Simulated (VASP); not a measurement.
## WC: free energy less that at the narrowest width against gaussian width σ, fitted and tested on a withheld row

System: WC, 1 W and 1 C in the cell. From the study “WC: accuracy against cost in the smearing and PAW data sets”.

Method: convergence of PBEsol results with the smearing; plane waves and PAW (VASP 6.6.1).

One cell and one 9×9×9 mesh.

Computed values, one withheld:

```
Gaussian width σ (eV)  free energy less that at the narrowest width (meV/atom)
                 0.01                                                     0.00
                 0.05                                                    -0.71
                  0.1                                                    -2.51
                  0.2                                                        ?
                  0.5                                                   -38.88
```

What free energy less that at the narrowest width should the row at gaussian width σ = 0.2 eV hold? Fit a suitable law to the other rows.

**Law.** In a metal whose density of states N is smooth at the Fermi level, smearing lowers the free energy by N σ²/4; the slope and curvature of N add a term in σ⁴, so the fit is a parabola in s = σ². In symbols, F = c0 + c1 s + c2 s², with free energy less that at the narrowest width in meV/atom.

**Fit.** Least squares on 4 rows gives c0 = -0.01801, c1 = -254.614 and c2 = 396.664.

```
Gaussian width σ (eV)         s  computed      fit  computed − fit
                 0.01  1.000e-4      0.00   -0.043           0.043
                 0.05    0.0025     -0.71   -0.652          -0.058
                  0.1      0.01     -2.51   -2.524           0.014
                  0.5      0.25    -38.88  -38.880           0.000
```

The linear term gives N = 1 states per eV and atom, an average over the width; on a finite mesh the narrowest widths see single levels, not a smooth N.

**Prediction.** At gaussian width σ = 0.2 eV, s = 0.04, so the law predicts -9.568 meV/atom. The computed value is -8.07 meV/atom, 1.498 above the prediction (15.7 % of it). The row lies between fitted rows, so this is an interpolation.

So the prediction fails: the law follows the fitted rows but not this one.

Wall times in the study that this comes from, which may hold more runs than are used here (VASP, SCF, PBEsol, WC, 2 atoms, k-mesh 9×9×9, cutoff 520 eV): 11 runs, 12 to 13 s each, on 2 MPI ranks of Intel Xeon 6975P-C (Granite Rapids), shared host.

[Lines on the potential files, build, host, timing and source positions are cut from VASP's logs without a mark.]

[Logs are printed without paths, hosts, clocks, repeated set-up lines and the standing remarks that a program may print on its own settings, such as how far it seeks lower states.]

[Hosts, paths, dates, database ids (printed as entryN), source tags and the programs' standing remarks are cut or masked in the printed files.]

[A measured line is paired with the nearest computed mode of its activity, which favours agreement.]

[In band tables of VASP the shares of atoms and orbitals are scaled to a sum of 1 inside the atoms' spheres.]
